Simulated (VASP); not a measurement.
# SrAsPt (P6_3/mmc) in VASP: further runs, part 2 of 3

VASP 6.6.1. The steps go on from the part before.

## (4) Single point, PBEsol (22.42 Å³/atom)

This run uses another cell than the first one, of 22.42 Å³/atom.

INCAR

```
  ALGO = Fast
  EDIFF = 1E-6
  ENCUT = 520
  GGA = PS
  ISIF = 2
  ISMEAR = 0
  LASPH = True
  LCHARG = False
  LREAL = False
  LWAVE = False
  NBANDS = 34
  NELM = 80
  PREC = Accurate
  SIGMA = 0.1
```

KPOINTS

```
k-points
0
Gamma
  12 12 4
```

POSCAR

```
SrAsPt
1.0
    4.2185254048      0.0000000000      0.0000000000
   -2.1092627024      3.6533501671      0.0000000000
    0.0000000000      0.0000000000      8.7270139550
Sr As Pt
2 2 2
Direct
    0.0000000000      0.0000000000      0.5000000000
    0.0000000000      0.0000000000      0.0000000000
    0.3333333333      0.6666666667      0.7500000000
    0.6666666667      0.3333333333      0.2500000000
    0.3333333333      0.6666666667      0.2500000000
    0.6666666667      0.3333333333      0.7500000000
```

Launch:

```sh
$ cat potpaw_PBE.64/Sr_sv/POTCAR potpaw_PBE.64/As/POTCAR potpaw_PBE.64/Pt/POTCAR > POTCAR
$ mpirun -np 1 vasp_std > vasp.out
```

Run time: 2.5 min. Hardware: 1 thread of Intel Xeon 6975P-C (Granite Rapids), shared host; peak memory 0.42 GiB.

It converged, with:

| Quantity | Value |
| --- | --- |
| Free energy | -33.7814 eV |
| Pressure | 2.6 GPa |
| Band gap on the k mesh | zero (bands 25 and 26 overlap by 2.28 eV) |

Levels at points of the mesh, in eV from the Fermi level:
| k point | band 21 | band 22 | band 23 | band 24 | band 25 | band 26 | band 27 | band 28 | band 29 | band 30 |
| --- | --- | --- | --- | --- | --- | --- | --- | --- | --- | --- |
| (0.00, 0.00, 0.00) | -2.27 | -1.36 | 1.07 | 1.36 | 1.36 | 1.66 | 2.61 | 2.61 | 2.71 | 3.90 |
| (0.50, 0.00, 0.00) | -2.71 | -2.49 | -1.35 | -0.64 | -0.28 | -0.16 | 0.83 | 2.24 | 4.25 | 4.35 |
| (0.00, 0.00, 0.50) | -1.84 | -1.84 | 1.41 | 1.41 | 1.91 | 1.91 | 1.91 | 1.91 | 3.35 | 3.35 |
| (0.50, 0.00, 0.50) | -2.57 | -2.57 | -1.00 | -1.00 | -0.11 | -0.11 | 1.37 | 1.37 | 3.60 | 3.60 |

Caveat: the PAW data sets were made with another functional, which shifts forces and pressure a little; spin-orbit coupling is left out, which moves the levels of the heavy elements.

## (5) Single point, PBEsol

This run uses another cell than the first one, of 23.11 Å³/atom.

INCAR

```
SYSTEM = SrAsPt
PREC = Accurate
ENCUT = 520
EDIFF = 1E-6
ISMEAR = 0
SIGMA = 0.1
LREAL = .FALSE.
LASPH = .TRUE.
NELM = 80
ALGO = Fast
ISIF = 2
LWAVE = .FALSE.
LCHARG = .TRUE.
GGA = PS
LELF = .TRUE.
LVHAR = .TRUE.
NBANDS = 34
```

KPOINTS

```
Automatic mesh
0
G
  12 12 4
  0 0 0
```

POSCAR: that of step 4 with these lines changed.

```diff
@@ -2,5 +2,5 @@
 1.0
-    4.2185254048      0.0000000000      0.0000000000
-   -2.1092627024      3.6533501671      0.0000000000
-    0.0000000000      0.0000000000      8.7270139550
+    4.2392946939      0.0000000000      0.0000000000
+   -2.1196473469      3.6713368991      0.0000000000
+    0.0000000000      0.0000000000      8.9089815355
 Sr As Pt
```

Potentials or basis: VASP PAW PBE potentials, release 64 (Sr_sv, As, Pt).

Launch:

```sh
$ cat potpaw_PBE.64/Sr_sv/POTCAR potpaw_PBE.64/As/POTCAR potpaw_PBE.64/Pt/POTCAR > POTCAR
$ mpirun -np 1 vasp_std > vasp.out
```

OUTCAR:

```text
SYSTEM = SrAsPt
   PREC = Accurate
   ENCUT = 520
   EDIFF = 1E-6
   ISMEAR = 0
   LREAL = .FALSE.
   LASPH = .TRUE.
   NELM = 80
   ISIF = 2
   GGA = PS

 ion  position               nearest neighbor table
   1  0.000  0.000  0.500-   3 3.31   4 3.31   5 3.31   6 3.31   4 3.31   6 3.31   3 3.31   5 3.31
                             4 3.31   6 3.31   3 3.31   5 3.31   2 4.45   2 4.45
   2  0.000  0.000  0.000-   3 3.31   4 3.31   5 3.31   6 3.31   4 3.31   6 3.31   3 3.31   5 3.31
                             4 3.31   6 3.31   3 3.31   5 3.31   1 4.45   1 4.45
   3  0.333  0.667  0.750-   6 2.45   6 2.45   6 2.45   1 3.31   2 3.31   2 3.31   1 3.31   2 3.31
                             1 3.31
   4  0.667  0.333  0.250-   5 2.45   5 2.45   5 2.45   1 3.31   2 3.31   1 3.31   2 3.31   1 3.31
                             2 3.31
   5  0.333  0.667  0.250-   4 2.45   4 2.45   4 2.45   1 3.31   2 3.31   2 3.31   1 3.31   2 3.31
                             1 3.31
   6  0.667  0.333  0.750-   3 2.45   3 2.45   3 2.45   1 3.31   2 3.31   1 3.31   2 3.31   1 3.31
                             2 3.31

  LATTYP: Found a hexagonal cell.
 ALAT       =     4.2392946939
 C/A-ratio  =     2.1015244702

  Lattice vectors:

 A1 = (   4.2392946939,   0.0000000000,   0.0000000000)
 A2 = (  -2.1196473469,   3.6713368991,   0.0000000000)
 A3 = (   0.0000000000,   0.0000000000,   8.9089815355)

Analysis of symmetry for initial positions (statically):
=====================================================================
 Subroutine PRICEL returns:
 Original cell was already a primitive cell.

 Routine SETGRP: Setting up the symmetry group for a
 hexagonal supercell.

 Subroutine GETGRP returns: Found 24 space group operations
 (whereof 12 operations were pure point group operations)
 out of a pool of 24 trial point group operations.

The static configuration has the point symmetry D_3d.
 The point group associated with its full space group is D_6h.

Analysis of symmetry for dynamics (positions and initial velocities):
=====================================================================
 Subroutine PRICEL returns:
 Original cell was already a primitive cell.

 Routine SETGRP: Setting up the symmetry group for a
 hexagonal supercell.

 Subroutine GETGRP returns: Found 24 space group operations
 (whereof 12 operations were pure point group operations)
 out of a pool of 24 trial point group operations.

The dynamic configuration has the point symmetry D_3d.
 The point group associated with its full space group is D_6h.

 Subroutine INISYM returns: Found 24 space group operations
 (whereof 12 operations are pure point group operations),
 and found     1 'primitive' translations

----------------------------------------------------------------------------------------

                                     Primitive cell

  volume of cell :     138.6583

  direct lattice vectors                    reciprocal lattice vectors
     4.239294694  0.000000000  0.000000000     0.235888296  0.136190171  0.000000000
    -2.119647347  3.671336899  0.000000000     0.000000000  0.272380342  0.000000000
     0.000000000  0.000000000  8.908981536     0.000000000  0.000000000  0.112246276

  length of vectors
     4.239294694  4.239294694  8.908981536     0.272380342  0.272380342  0.112246276

[... 48 lines left out ...]
  0.250000  0.000000  0.000000      6.000000
  0.333333  0.000000  0.000000      6.000000
  0.416667  0.000000  0.000000      6.000000
[... 16 lines left out ...]
  0.250000  0.000000  0.250000     12.000000
  0.333333  0.000000  0.250000     12.000000
 [... further k-points ...]
   k-points           NKPTS =     57   k-points in BZ     NKDIM =     57   number of bands    NBANDS=     34
   number of dos      NEDOS =    301   number of ions     NIONS =      6
   total plane-waves  NPLWV =  71680
   dimension x,y,z NGX =    32 NGY =   32 NGZ =   70
   dimension x,y,z NGXF=    64 NGYF=   64 NGZF=  140
   ions per type =               2   2   2
   NGX,Y,Z   is equivalent  to a cutoff of  12.55, 12.55, 13.06 a.u.
   NGXF,Y,Z  is equivalent  to a cutoff of  25.10, 25.10, 26.12 a.u.
 SYSTEM =  SrAsPt
   PREC   = accura    normal or accurate (medium, high low for compatibility)
   ISTART =      0    job   : 0-new  1-cont  2-samecut
   ICHARG =      2    charge: 1-file 2-atom 10-const
   ISPIN  =      1    spin polarized calculation?
   LNONCOLLINEAR =      F non collinear calculations
   LSORBIT =      F    spin-orbit coupling
   LASPH  =      T    aspherical Exc in radial PAW
   ENCUT  =  520.0 eV  38.22 Ry    6.18 a.u.   7.88  7.88 16.56*2*pi/ulx,y,z
   NELM   =     80;   NELMIN=  2; NELMDL= -5     # of ELM steps
   EDIFF  = 0.1E-05   stopping-criterion for ELM
   LREAL  =      F    real-space projection
   EDIFFG = 0.1E-04   stopping-criterion for IOM
   NSW    =      0    number of steps for IOM
   IBRION =     -1    ionic relax: 0-MD 1-quasi-New 2-CG
   NFREE  =      0    steps in history (QN), initial steepest desc. (CG)
   ISIF   =      2    stress and relaxation
   ISYM   =      2    0-nonsym 1-usesym 2-fastsym
   POTIM  = 0.5000    time-step for ionic-motion
   TEBEG  =    0.0;   TEEND  =   0.0 temperature during run
   PSTRESS=    0.0 pullay stress
   NELECT =      50.0000    total number of electrons
   NUPDOWN=      -1.0000    fix difference up-down
   EMIN   =  10.00;   EMAX   =-10.00  energy-range for DOS
   EFERMI =   0.00;   METHOD = LEGACY
   ISMEAR =     0;   SIGMA  =   0.10  broadening in eV -4-tet -1-fermi 0-gaus
   EFERMI_NEDOS =   21; number of points for ismear=-14 and -15
   IALGO  =     68    algorithm
   IMIX   =      4    mixing-type and parameters
     AMIX     =   0.40;   BMIX     =  1.00
     AMIX_MAG =   1.60;   BMIX_MAG =  1.00
  volume/ion in A,a.u.               =      23.11       155.95
  Fermi-wavevector in a.u.,A,eV,Ry     =   1.165242  2.201988 18.473845  1.357789
  Thomas-Fermi vector in A             =   2.301770
   LORBIT       =      0    0 simple, 1 ext, 2 COOP (PROOUT), +10 PAW based schemes
   GGA     = PS    functional components
   LHFCALC =     F    Hartree Fock is set to
   AEXX    =    0.0000 exact exchange contribution
   IVDW    =     0    specifies the selected vdW correction
   LEPSILON=     F    determine dielectric tensor
   LRPA    =     F    only Hartree local field effects (RPA)
 non-spin polarized calculation
 RMM-DIIS sequential band-by-band and
 Gauss-broadening in eV      SIGMA  =   0.10
  energy-cutoff  :      520.00
  volume of cell :      138.66
 maximum number of plane-waves:      3758
 NGX is ok and might be reduce to    32
   NGX = 15   NGY = 15   NGZ = 33

 number of electron      49.9999998 magnetization

 Free energy of the ion-electron system (eV)
  ---------------------------------------------------
  ext. energy  EPLUGINS =         0.00000000
  ---------------------------------------------------
  free energy    TOTEN  =       -33.81785367 eV

  energy without entropy =      -33.79148564  energy(sigma->0) =      -33.80466966

 E-fermi :   4.9740     XC(G=0): -10.4078

 val. band max:        4.9732356986   @ k =   0.3333   0.1667   0.2500
 cond. band min:       4.9748911244   @ k =   0.1667   0.1667   0.2500
 fundamental gap:      0.0016554258
 Fermi energy:         4.9739718269

 k-point     1 :       0.0000    0.0000    0.0000
  band No.  band energies     occupation
      1     -29.6898      2.00000
      2     -29.6853      2.00000
      3     -11.9658      2.00000
      4     -11.7532      2.00000
      5     -11.7107      2.00000
      6     -11.7107      2.00000
[... 877 lines left out ...]
     33      10.3341      0.00000
     34      10.4574      0.00000

 [... further k-points ...]

------------------------ aborting loop because EDIFF is reached ----------------------------------------

  FORCE on cell =-STRESS in cart. coord.  units (eV):
  Direction    XX          YY          ZZ          XY          YZ          ZX
  --------------------------------------------------------------------------------------
  -------------------------------------------------------------------------------------
  Total        0.2099611      0.2099611      0.1532262      0.0000000      0.0000000      0.0000000
  in kB        2.4260714      2.4260714      1.7705078      0.0000000      0.0000000      0.0000000
  external PRESSURE =       2.2075502 kB  Pullay stress =       0.0000000 kB

 VOLUME and BASIS-vectors are now :
 -----------------------------------------------------------------------------
  energy-cutoff  :      520.00
  volume of cell :      138.66
      direct lattice vectors                 reciprocal lattice vectors
     4.239294694  0.000000000  0.000000000     0.235888296  0.136190171  0.000000000
    -2.119647347  3.671336899  0.000000000     0.000000000  0.272380342  0.000000000
     0.000000000  0.000000000  8.908981536     0.000000000  0.000000000  0.112246276

 POSITION                                       TOTAL-FORCE (eV/Angst)
 -----------------------------------------------------------------------------------
      0.00000      0.00000      4.45449         0.000000      0.000000      0.000000
      0.00000      0.00000      0.00000         0.000000      0.000000      0.000000
     -0.00000      2.44756      6.68174        -0.000000     -0.000000      0.000000
      2.11965      1.22378      2.22725         0.000000      0.000000     -0.000000
     -0.00000      2.44756      2.22725         0.000000     -0.000000      0.000000
      2.11965      1.22378      6.68174         0.000000      0.000000     -0.000000
 -----------------------------------------------------------------------------------
    total drift:                                0.000000      0.000000      0.000000

  FREE ENERGIE OF THE ION-ELECTRON SYSTEM (eV)
  ---------------------------------------------------
  free  energy   TOTEN  =       -33.8178536706 eV

  energy  without entropy=      -33.7914856434  energy(sigma->0) =      -33.80466966
```

It took 2.7 min on 1 thread of Intel Xeon 6975P-C (Granite Rapids), shared host; peak memory 0.42 GiB.

Results:

```yaml
Free_energy: -33.8179 eV
Pressure: 0.2 GPa
Band_gap_on_the_k_mesh: zero (bands 25 and 26 overlap by 2.32 eV)
```

Caveat: the PAW data sets were made with another functional, which shifts forces and pressure a little; spin-orbit coupling is left out, which moves the levels of the heavy elements.

[end of part 2 of 3]
